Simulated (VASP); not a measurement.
# AlAs (F-43m): band edges, masses and strain, part 2 of 3

Wanted: where the band edges of AlAs lie, how heavy the carriers are and how strain moves the gap. The start is a cell from a database of measured crystal structures.

VASP 6.6.1, plane waves and PAW; the level of theory is named at each step.

So far, least gap on mesh and path (eV): step 3 (bands on a dense mesh, PBEsol) 1.32; step 5 (bands with spin-orbit coupling, PBEsol, spin-orbit coupling) 1.22.

## Step 8: Bands on the mesh of the strain series

The unstrained gap is taken on the mesh of the strained cells, so that mesh errors cancel.

Input file INCAR:

```
SYSTEM = AlAs
PREC = Accurate
ENCUT = 400
EDIFF = 1E-06
NELM = 100
ISMEAR = 0
SIGMA = 0.02
LREAL = .FALSE.
ALGO = Normal
GGA = PS
NBANDS = 16
LORBIT = 11
LWAVE = .FALSE.
LCHARG = .FALSE.
KPAR = 4
ISIF = 2
```

Input file POSCAR:

```
AlAs
1.0
    0.0000000000      2.8304000000      2.8304000000
    2.8304000000      0.0000000000      2.8304000000
    2.8304000000      2.8304000000      0.0000000000
Al As
1 1
Direct
    0.0000000000      0.0000000000      0.0000000000
    0.2500000000      0.2500000000      0.2500000000
```

Input file KPOINTS:

```
Automatic mesh
0
Gamma
8 8 8
0 0 0
```

Input file KPOINTS_OPT:

```
Line mode
16
Line-mode
Reciprocal
  0.00000000   0.00000000   0.00000000 GAMMA
  0.50000000   0.00000000   0.50000000 X

  0.50000000   0.00000000   0.50000000 X
  0.50000000   0.25000000   0.75000000 W

  0.50000000   0.25000000   0.75000000 W
  0.37500000   0.37500000   0.75000000 K

  0.37500000   0.37500000   0.75000000 K
  0.00000000   0.00000000   0.00000000 GAMMA

  0.00000000   0.00000000   0.00000000 GAMMA
  0.50000000   0.50000000   0.50000000 L

  0.50000000   0.50000000   0.50000000 L
  0.62500000   0.25000000   0.62500000 U

  0.62500000   0.25000000   0.62500000 U
  0.50000000   0.25000000   0.75000000 W

  0.50000000   0.25000000   0.75000000 W
  0.50000000   0.50000000   0.50000000 L

  0.50000000   0.50000000   0.50000000 L
  0.37500000   0.37500000   0.75000000 K

  0.62500000   0.25000000   0.62500000 U
  0.50000000   0.00000000   0.50000000 X
```

Potentials, in the order of the species: Al and As (PBE family, release 64).

Command:

```bash
> mpirun -np 4 vasp_std
```

The job ended after 29 s (4 MPI ranks of AMD EPYC 7R43, shared host; peak memory 0.57 GiB; 1.9 min of CPU time).

Numbers from this step:

| Quantity | Value |
| --- | --- |
| SCF cycles | 12 |
| bands | 16 |
| irreducible k-points | 29 |
| free energy (TOTEN) | -10.06 eV |
| Fermi energy | 3.938 eV |
| pressure | 0.8107 GPa |
| least gap on mesh and path | 1.318 eV |
| least direct gap on mesh and path | 1.979 eV |

Electronic bands along the path, in eV, zero at the valence-band top; v1 is the highest filled band, c1 the lowest empty one:

| point | v3 | v2 | v1 | c1 | c2 | c3 | c4 |
| --- | --- | --- | --- | --- | --- | --- | --- |
| Γ | 0.00 | 0.00 | 0.00 | 1.98 | 4.26 | 4.26 | 4.26 |
| 0.53 of the way | -3.46 | -1.45 | -1.45 | 2.38 | 3.54 | 7.07 | 7.07 |
| X | -5.44 | -2.19 | -2.19 | 1.32 | 2.22 | 10.28 | 10.28 |
| 0.53 of the way | -5.27 | -2.77 | -2.60 | 2.53 | 3.47 | 7.86 | 8.60 |
| W | -5.09 | -3.22 | -2.86 | 4.23 | 5.62 | 5.65 | 5.97 |
| 0.53 of the way | -5.14 | -3.38 | -2.29 | 2.95 | 5.01 | 6.75 | 7.43 |
| K | -5.18 | -3.46 | -1.81 | 2.14 | 4.91 | 8.13 | 8.26 |
| 0.53 of the way | -3.48 | -1.83 | -0.38 | 3.66 | 4.76 | 5.03 | 5.84 |
| Γ | 0.00 | 0.00 | 0.00 | 1.98 | 4.26 | 4.26 | 4.26 |
| 0.47 of the way | -3.16 | -0.44 | -0.44 | 2.61 | 4.86 | 4.86 | 6.13 |
| L | -5.60 | -0.83 | -0.83 | 2.08 | 4.63 | 4.63 | 7.58 |
| 0.47 of the way | -5.38 | -2.36 | -1.21 | 2.94 | 4.78 | 5.68 | 7.77 |
| U | -5.18 | -3.46 | -1.81 | 2.14 | 4.91 | 8.13 | 8.26 |
| 0.47 of the way | -5.14 | -3.38 | -2.29 | 2.95 | 5.01 | 6.75 | 7.43 |
| W | -5.09 | -3.22 | -2.86 | 4.23 | 5.62 | 5.65 | 5.97 |
| 0.53 of the way | -5.32 | -2.58 | -1.47 | 3.54 | 4.14 | 6.40 | 7.70 |
| L | -5.60 | -0.83 | -0.83 | 2.08 | 4.63 | 4.63 | 7.58 |
| 0.47 of the way | -5.38 | -2.36 | -1.21 | 2.94 | 4.78 | 5.68 | 7.77 |
| K | -5.18 | -3.46 | -1.81 | 2.14 | 4.91 | 8.13 | 8.26 |
| jump to U | -5.18 | -3.46 | -1.81 | 2.14 | 4.91 | 8.13 | 8.26 |
| 0.53 of the way | -5.37 | -2.69 | -2.10 | 1.66 | 2.85 | 9.57 | 9.61 |
| X | -5.44 | -2.19 | -2.19 | 1.32 | 2.22 | 10.28 | 10.28 |

Of the projections kept (Al, As), the largest for each band there; the rest of the weight can lie on other orbitals:

```csv
point,v3,v2,v1,c1,c2,c3,c4
Γ,As 0.93,As 0.93,As 0.93,As 0.64,Al 0.72,Al 0.72,Al 0.72
X,Al 0.52,As 0.77,As 0.77,As 0.57,Al 0.58,As 0.63,As 0.63
W,Al 0.56,As 0.81,As 0.72,As 0.98,As 0.63,Al 0.58,Al 0.53
K,Al 0.53,As 0.76,As 0.79,As 0.51,As 0.67,As 0.63,As 0.52
Γ,As 0.93,As 0.93,As 0.93,As 0.64,Al 0.72,Al 0.72,Al 0.72
L,As 0.56,As 0.84,As 0.84,Al 0.53,Al 0.55,Al 0.55,As 0.88
```

The path shows an indirect gap of 1.32 eV (valence top at Γ, conduction bottom at X). The least direct gap is 1.98 eV.

## Step 9: Strained cell, atoms relaxed, strain hydrostatic -0.5 %

Strain can move atoms inside the cell where symmetry leaves them free, so a relaxation comes before the gap is read.

INCAR: that of step 8 with these lines changed.

```diff
@@ -10,3 +10,3 @@
 GGA = PS
-NBANDS = 16
+NBANDS = 10
 LORBIT = 11
@@ -15,2 +15,5 @@
 KPAR = 4
+IBRION = 2
+NSW = 30
 ISIF = 2
+EDIFFG = -0.003
```

Input file POSCAR:

```
AlAs
1.0
    0.0000000000      2.8162480000      2.8162480000
    2.8162480000      0.0000000000      2.8162480000
    2.8162480000      2.8162480000      0.0000000000
Al As
1 1
Direct
    0.0000000000      0.0000000000      0.0000000000
    0.2500000000      0.2500000000      0.2500000000
```

KPOINTS is that of step 8.

Command:

```bash
> mpirun -np 4 vasp_std
```

Elapsed: 6 s, on 4 MPI ranks; peak memory 0.49 GiB; 20 s of CPU time.

The forces vanish from the start, and no atom moves.

This step gave:

| Property | Result |
| --- | --- |
| bands | 10 |
| Fermi energy | 4.014 eV |
| pressure | 1.977 GPa |
| gap on the k-mesh | 1.292 eV |
| least direct gap on the k-mesh | 2.097 eV |

## Step 10: Bands of the strained cell, strain hydrostatic -0.5 %

The gap is read at the strained, relaxed geometry.

INCAR: that of step 9 with these lines changed.

```diff
@@ -10,3 +10,3 @@
 GGA = PS
-NBANDS = 10
+NBANDS = 16
 LORBIT = 11
@@ -15,5 +15,2 @@
 KPAR = 4
-IBRION = 2
-NSW = 30
 ISIF = 2
-EDIFFG = -0.003
```

POSCAR is that of step 9.

KPOINTS is that of step 9.

KPOINTS_OPT is that of step 8.

Command:

```bash
> mpirun -np 4 vasp_std
```

It took 24 s on 4 MPI ranks; peak memory 0.54 GiB.

Numbers from this step:

| Quantity | Value |
| --- | --- |
| bands | 16 |
| Fermi energy | 4.080 eV |
| pressure | 1.987 GPa |
| least gap on mesh and path | 1.292 eV |
| least direct gap on mesh and path | 2.097 eV |

Electronic bands along the path, in eV, zero at the valence-band top; v1 is the highest filled band, c1 the lowest empty one:

| point | v3 | v2 | v1 | c1 | c2 | c3 | c4 |
| --- | --- | --- | --- | --- | --- | --- | --- |
| Γ | 0.00 | 0.00 | 0.00 | 2.10 | 4.29 | 4.29 | 4.29 |
| 0.47 of the way | -3.00 | -1.27 | -1.27 | 2.65 | 3.88 | 6.61 | 6.61 |
| X | -5.50 | -2.22 | -2.22 | 1.29 | 2.22 | 10.40 | 10.40 |
| 0.47 of the way | -5.36 | -2.71 | -2.58 | 2.26 | 3.22 | 8.35 | 9.10 |
| W | -5.13 | -3.28 | -2.91 | 4.24 | 5.70 | 5.70 | 5.99 |
| 0.47 of the way | -5.18 | -3.41 | -2.43 | 3.16 | 5.07 | 6.62 | 7.28 |
| K | -5.23 | -3.52 | -1.84 | 2.13 | 4.94 | 8.20 | 8.36 |
| 0.47 of the way | -3.94 | -2.25 | -0.54 | 3.71 | 5.07 | 5.31 | 5.93 |
| Γ | 0.00 | 0.00 | 0.00 | 2.10 | 4.29 | 4.29 | 4.29 |
| 0.53 of the way | -3.68 | -0.53 | -0.53 | 2.57 | 4.91 | 4.91 | 6.71 |
| L | -5.67 | -0.84 | -0.84 | 2.14 | 4.64 | 4.64 | 7.60 |
| 0.47 of the way | -5.44 | -2.40 | -1.23 | 2.97 | 4.82 | 5.70 | 7.84 |
| U | -5.23 | -3.52 | -1.84 | 2.13 | 4.94 | 8.20 | 8.36 |
| 0.47 of the way | -5.19 | -3.44 | -2.33 | 2.95 | 5.04 | 6.82 | 7.50 |
| W | -5.13 | -3.28 | -2.91 | 4.24 | 5.70 | 5.70 | 5.99 |
| 0.47 of the way | -5.30 | -2.88 | -1.68 | 3.70 | 4.23 | 6.93 | 7.53 |
| L | -5.67 | -0.84 | -0.84 | 2.14 | 4.64 | 4.64 | 7.60 |
| 0.53 of the way | -5.38 | -2.67 | -1.32 | 2.88 | 5.15 | 6.00 | 7.55 |
| K | -5.23 | -3.52 | -1.84 | 2.13 | 4.94 | 8.20 | 8.36 |
| jump to U | -5.23 | -3.52 | -1.84 | 2.13 | 4.94 | 8.20 | 8.36 |
| 0.53 of the way | -5.42 | -2.73 | -2.14 | 1.64 | 2.86 | 9.67 | 9.72 |
| X | -5.50 | -2.22 | -2.22 | 1.29 | 2.22 | 10.40 | 10.40 |

Of the projections kept (Al, As), the largest for each band there; the rest of the weight can lie on other orbitals:

```csv
point,v3,v2,v1,c1,c2,c3,c4
Γ,As 0.93,As 0.93,As 0.93,As 0.65,Al 0.72,Al 0.72,Al 0.72
X,Al 0.51,As 0.77,As 0.77,As 0.57,Al 0.58,As 0.63,As 0.63
W,Al 0.55,As 0.81,As 0.72,As 0.99,As 0.63,Al 0.58,Al 0.52
K,Al 0.53,As 0.76,As 0.79,As 0.52,As 0.67,As 0.64,As 0.53
Γ,As 0.93,As 0.93,As 0.93,As 0.65,Al 0.72,Al 0.72,Al 0.72
L,As 0.56,As 0.84,As 0.84,Al 0.53,Al 0.54,Al 0.54,As 0.87
```

The path shows an indirect gap of 1.29 eV (valence top at Γ, conduction bottom at X). The least direct gap is 2.10 eV.

## Step 11: Strained cell, atoms relaxed, strain hydrostatic 0.5 %

INCAR: that of step 10 with these lines changed.

```diff
@@ -10,3 +10,3 @@
 GGA = PS
-NBANDS = 16
+NBANDS = 10
 LORBIT = 11
@@ -15,2 +15,5 @@
 KPAR = 4
+IBRION = 2
+NSW = 30
 ISIF = 2
+EDIFFG = -0.003
```

Input file POSCAR:

```
AlAs
1.0
    0.0000000000      2.8445520000      2.8445520000
    2.8445520000      0.0000000000      2.8445520000
    2.8445520000      2.8445520000      0.0000000000
Al As
1 1
Direct
    0.0000000000      0.0000000000      0.0000000000
    0.2500000000      0.2500000000      0.2500000000
```

KPOINTS is that of step 10.

Command:

```bash
> mpirun -np 4 vasp_std
```

The job ended after 5 s (4 MPI ranks; peak memory 0.47 GiB).

The forces vanish from the start, and no atom moves.

## Step 12: Bands of the strained cell, strain hydrostatic 0.5 %

INCAR: that of step 11 with these lines changed.

```diff
@@ -10,3 +10,3 @@
 GGA = PS
-NBANDS = 10
+NBANDS = 16
 LORBIT = 11
@@ -15,5 +15,2 @@
 KPAR = 4
-IBRION = 2
-NSW = 30
 ISIF = 2
-EDIFFG = -0.003
```

POSCAR is that of step 11.

KPOINTS is that of step 11.

KPOINTS_OPT is that of step 10.

Command:

```bash
> mpirun -np 4 vasp_std
```

It took 16 s on 4 MPI ranks; peak memory 0.55 GiB.

The electronic bands at the labelled points (eV, zero at the valence-band top; v1 is the highest filled band, c1 the lowest empty one):

```csv
point,v3,v2,v1,c1,c2,c3,c4
Γ,0.00,0.00,0.00,1.86,4.24,4.24,4.24
0.47 of the way,-2.99,-1.23,-1.23,2.64,3.79,6.50,6.50
X,-5.39,-2.15,-2.15,1.34,2.21,10.17,10.17
0.47 of the way,-5.26,-2.62,-2.49,2.28,3.19,8.19,8.91
W,-5.05,-3.16,-2.81,4.22,5.54,5.59,5.95
0.47 of the way,-5.09,-3.30,-2.35,3.15,5.00,6.50,7.16
K,-5.14,-3.40,-1.78,2.15,4.87,8.06,8.17
0.47 of the way,-3.88,-2.17,-0.53,3.59,4.98,5.24,5.82
Γ,0.00,0.00,0.00,1.86,4.24,4.24,4.24
0.53 of the way,-3.62,-0.51,-0.51,2.44,4.86,4.86,6.54
L,-5.54,-0.82,-0.82,2.02,4.62,4.62,7.55
0.53 of the way,-5.27,-2.60,-1.28,2.85,5.05,5.93,7.42
U,-5.14,-3.40,-1.78,2.15,4.87,8.06,8.17
0.47 of the way,-5.10,-3.32,-2.25,2.95,4.97,6.69,7.37
W,-5.05,-3.16,-2.81,4.22,5.54,5.59,5.95
0.53 of the way,-5.26,-2.55,-1.44,3.50,4.12,6.35,7.63
L,-5.54,-0.82,-0.82,2.02,4.62,4.62,7.55
0.53 of the way,-5.27,-2.60,-1.28,2.85,5.05,5.93,7.42
K,-5.14,-3.40,-1.78,2.15,4.87,8.06,8.17
jump to U,-5.14,-3.40,-1.78,2.15,4.87,8.06,8.17
0.47 of the way,-5.30,-2.75,-2.05,1.73,3.04,9.31,9.34
X,-5.39,-2.15,-2.15,1.34,2.21,10.17,10.17
```

Of the projections kept (Al, As), the largest for each band there; the rest of the weight can lie on other orbitals:

| point | v3 | v2 | v1 | c1 | c2 | c3 | c4 |
| --- | --- | --- | --- | --- | --- | --- | --- |
| Γ | As 0.93 | As 0.93 | As 0.93 | As 0.63 | Al 0.72 | Al 0.72 | Al 0.72 |
| X | Al 0.52 | As 0.77 | As 0.77 | As 0.56 | Al 0.58 | As 0.62 | As 0.62 |
| W | Al 0.56 | As 0.81 | As 0.73 | As 0.98 | As 0.63 | Al 0.58 | Al 0.53 |
| K | Al 0.54 | As 0.77 | As 0.79 | As 0.51 | As 0.67 | As 0.63 | As 0.52 |
| Γ | As 0.93 | As 0.93 | As 0.93 | As 0.63 | Al 0.72 | Al 0.72 | Al 0.72 |
| L | As 0.56 | As 0.84 | As 0.84 | Al 0.54 | Al 0.55 | Al 0.55 | As 0.88 |

On this path the gap is indirect, 1.34 eV, with the valence top at Γ and the conduction bottom at X. The least direct gap is 1.86 eV.

## Step 13: Strained cell, atoms relaxed, strain along x -0.5 %

INCAR: that of step 12 with these lines changed.

```diff
@@ -10,3 +10,3 @@
 GGA = PS
-NBANDS = 16
+NBANDS = 10
 LORBIT = 11
@@ -15,2 +15,5 @@
 KPAR = 4
+IBRION = 2
+NSW = 30
 ISIF = 2
+EDIFFG = -0.003
```

Input file POSCAR:

```
AlAs
1.0
    0.0000000000      2.8304000000      2.8304000000
    2.8162480000      0.0000000000      2.8304000000
    2.8162480000      2.8304000000      0.0000000000
Al As
1 1
Direct
    0.0000000000      0.0000000000      0.0000000000
    0.2500000000      0.2500000000      0.2500000000
```

KPOINTS is that of step 12.

Command:

```bash
> mpirun -np 4 vasp_std
```

Wall time 8.4 s (4 MPI ranks); peak memory 0.47 GiB; 30 s of CPU time.

The run keeps the 8 symmetry operations of its start, so it cannot find a distortion of lower symmetry.

The forces vanish from the start, and no atom moves.

## Step 14: Bands of the strained cell, strain along x -0.5 %

INCAR: that of step 13 with these lines changed.

```diff
@@ -10,3 +10,3 @@
 GGA = PS
-NBANDS = 10
+NBANDS = 16
 LORBIT = 11
@@ -15,5 +15,2 @@
 KPAR = 4
-IBRION = 2
-NSW = 30
 ISIF = 2
-EDIFFG = -0.003
```

POSCAR is that of step 13.

KPOINTS is that of step 13.

Input file KPOINTS_OPT:

```
Line mode
16
Line-mode
Reciprocal
  0.00000000   0.00000000   0.00000000 GAMMA
  0.50000000   0.00000000   0.50000000 X

  0.50000000   0.00000000   0.50000000 X
  0.75251888   0.25251888   0.50000000 Y

  0.75251888   0.25251888   0.50000000 Y
  0.75251888   0.37625944   0.37625944 S

  0.75251888   0.37625944   0.37625944 S
  0.00000000   0.00000000   0.00000000 GAMMA

  0.00000000   0.00000000   0.00000000 GAMMA
  0.00000000  -0.50000000  -0.50000000 Z

  0.00000000  -0.50000000  -0.50000000 Z
  0.24748112  -0.37625944  -0.37625944 S1

  0.24748112  -0.37625944  -0.37625944 S1
  0.50000000   0.00000000   0.00000000 N

  0.50000000   0.00000000   0.00000000 N
  0.50000000  -0.25000000   0.25000000 P

  0.50000000  -0.25000000   0.25000000 P
  0.24748112  -0.50000000  -0.25251888 Y1

  0.24748112  -0.50000000  -0.25251888 Y1
  0.00000000  -0.50000000  -0.50000000 Z

  0.50000000   0.00000000   0.50000000 X
  0.50000000  -0.25000000   0.25000000 P
```

Command:

```bash
> mpirun -np 4 vasp_std
```

Elapsed: 32 s, on 4 MPI ranks; peak memory 0.62 GiB; 2.1 min of CPU time.

The run ends at a pressure of 1.19 GPa.

## Step 15: Strained cell, atoms relaxed, strain along x 0.5 %

INCAR: that of step 14 with these lines changed.

```diff
@@ -10,3 +10,3 @@
 GGA = PS
-NBANDS = 16
+NBANDS = 10
 LORBIT = 11
@@ -15,2 +15,5 @@
 KPAR = 4
+IBRION = 2
+NSW = 30
 ISIF = 2
+EDIFFG = -0.003
```

Input file POSCAR:

```
AlAs
1.0
    0.0000000000      2.8304000000      2.8304000000
    2.8445520000      0.0000000000      2.8304000000
    2.8445520000      2.8304000000      0.0000000000
Al As
1 1
Direct
    0.0000000000      0.0000000000      0.0000000000
    0.2500000000      0.2500000000      0.2500000000
```

KPOINTS is that of step 14.

Command:

```bash
> mpirun -np 4 vasp_std
```

It took 8.8 s on 4 MPI ranks; peak memory 0.52 GiB.

The forces vanish from the start, and no atom moves.

## Step 16: Bands of the strained cell, strain along x 0.5 %

INCAR: that of step 15 with these lines changed.

```diff
@@ -10,3 +10,3 @@
 GGA = PS
-NBANDS = 10
+NBANDS = 16
 LORBIT = 11
@@ -15,5 +15,2 @@
 KPAR = 4
-IBRION = 2
-NSW = 30
 ISIF = 2
-EDIFFG = -0.003
```

POSCAR is that of step 15.

KPOINTS is that of step 15.

Input file KPOINTS_OPT:

```
Line mode
16
Line-mode
Reciprocal
  0.00000000   0.00000000   0.00000000 GAMMA
 -0.50000000  -0.50000000   0.00000000 X

 -0.50000000  -0.50000000   0.00000000 X
 -0.74751863  -0.50000000  -0.24751863 Y

 -0.74751863  -0.50000000  -0.24751863 Y
 -0.74751863  -0.37375931  -0.37375931 S

 -0.74751863  -0.37375931  -0.37375931 S
  0.00000000   0.00000000   0.00000000 GAMMA

  0.00000000   0.00000000   0.00000000 GAMMA
  0.00000000   0.50000000   0.50000000 Z

  0.00000000   0.50000000   0.50000000 Z
 -0.25248137   0.37375931   0.37375931 S1

 -0.25248137   0.37375931   0.37375931 S1
 -0.50000000   0.00000000   0.00000000 N

 -0.50000000   0.00000000   0.00000000 N
 -0.50000000  -0.25000000   0.25000000 P

 -0.50000000  -0.25000000   0.25000000 P
 -0.25248137   0.24751863   0.50000000 Y1

 -0.25248137   0.24751863   0.50000000 Y1
  0.00000000   0.50000000   0.50000000 Z

 -0.50000000  -0.50000000   0.00000000 X
 -0.50000000  -0.25000000   0.25000000 P
```

Command:

```bash
> mpirun -np 4 vasp_std
```

It took 18 s on 4 MPI ranks; peak memory 0.61 GiB; 68 s of CPU time.

Within 0.02 Å the cell has space group F-43m; at a tight tolerance a small distortion makes it I-4m2.

Electronic bands along the path, in eV, zero at the valence-band top; v1 is the highest filled band, c1 the lowest empty one:

```csv
point,v3,v2,v1,c1,c2,c3,c4
Γ,-0.02,0.00,0.00,1.93,4.24,4.24,4.25
0.53 of the way,-3.45,-1.47,-1.46,2.36,3.52,7.00,7.08
X,-5.42,-2.19,-2.19,1.31,2.19,10.18,10.28
0.53 of the way,-5.26,-2.77,-2.60,2.49,3.42,7.91,8.64
Y,-5.09,-3.21,-2.85,4.23,5.59,5.65,5.99
0.47 of the way,-5.14,-3.35,-2.37,3.20,5.10,6.50,7.15
S,-5.19,-3.45,-1.78,2.17,4.97,8.08,8.20
0.47 of the way,-3.90,-2.21,-0.52,3.65,4.98,5.25,5.84
Γ,-0.02,0.00,0.00,1.93,4.24,4.24,4.25
0.47 of the way,-3.01,-1.23,-1.23,2.65,3.81,6.52,6.52
Z,-5.46,-2.16,-2.16,1.33,2.24,10.24,10.24
0.53 of the way,-5.36,-2.79,-2.05,1.74,3.09,9.36,9.40
S1,-5.19,-3.45,-1.78,2.17,4.97,8.08,8.20
0.53 of the way,-5.37,-2.37,-1.19,2.95,4.73,5.67,7.79
N,-5.59,-0.85,-0.81,2.05,4.60,4.64,7.56
0.53 of the way,-5.24,-2.83,-1.65,3.62,4.17,6.84,7.45
P,-5.08,-3.21,-2.85,4.19,5.55,5.57,5.92
0.47 of the way,-5.17,-3.44,-1.84,2.14,4.85,7.90,8.38
Y1,-5.09,-3.21,-2.85,4.23,5.59,5.65,5.99
0.47 of the way,-5.28,-2.76,-2.59,2.57,3.51,7.80,8.52
Z,-5.46,-2.16,-2.16,1.33,2.24,10.24,10.24
jump to X,-5.42,-2.19,-2.19,1.31,2.19,10.18,10.28
0.53 of the way,-5.26,-2.77,-2.60,2.50,3.43,7.78,8.51
P,-5.08,-3.21,-2.85,4.19,5.55,5.57,5.92
```

Of the projections kept (Al, As), the largest for each band there; the rest of the weight can lie on other orbitals:

```
point       v3       v2       v1       c1       c2       c3       c4
    Γ  As 0.92  As 0.93  As 0.93  As 0.64  Al 0.72  Al 0.72  Al 0.72
    X  Al 0.52  As 0.77  As 0.77  As 0.56  Al 0.58  As 0.63  As 0.62
    Y  Al 0.56  As 0.81  As 0.73  As 0.98  As 0.63  Al 0.58  Al 0.51
    S  Al 0.54  As 0.76  As 0.79  As 0.52  As 0.67  As 0.63  As 0.52
    Γ  As 0.92  As 0.93  As 0.93  As 0.64  Al 0.72  Al 0.72  Al 0.72
    Z  Al 0.52  As 0.77  As 0.77  As 0.57  Al 0.58  As 0.62  As 0.62
```

## Step 17: Deformation of the gap

This step: gap under strain, PBEsol; plane waves and PAW (VASP 6.6.1).

The slopes are differences of the gaps above.

Derived from the runs above.

Linear strain along the axis, or along all three; slopes differ where strain splits an edge or moves it to another point. Gap under strain:

```csv
strain,gap at -0.5 % (eV),gap unstrained (eV),gap at +0.5 % (eV),slope under compression (eV per unit strain),slope under tension (eV per unit strain)
hydrostatic,1.292,1.318,1.344,5.28,5.14
along x,1.277,1.318,1.311,8.22,-1.5
```

(Continued in part 3 of 3.)

[Lines on the potential files, build, host, timing and source positions are cut from VASP's logs without a mark.]

[Logs are printed without paths, hosts, clocks, repeated set-up lines and the standing remarks that a program may print on its own settings, such as how far it seeks lower states.]

[Hosts, paths, dates, database ids (printed as entryN), source tags and the programs' standing remarks are cut or masked in the printed files.]

[In band tables of VASP the shares of atoms and orbitals are scaled to a sum of 1 inside the atoms' spheres.]
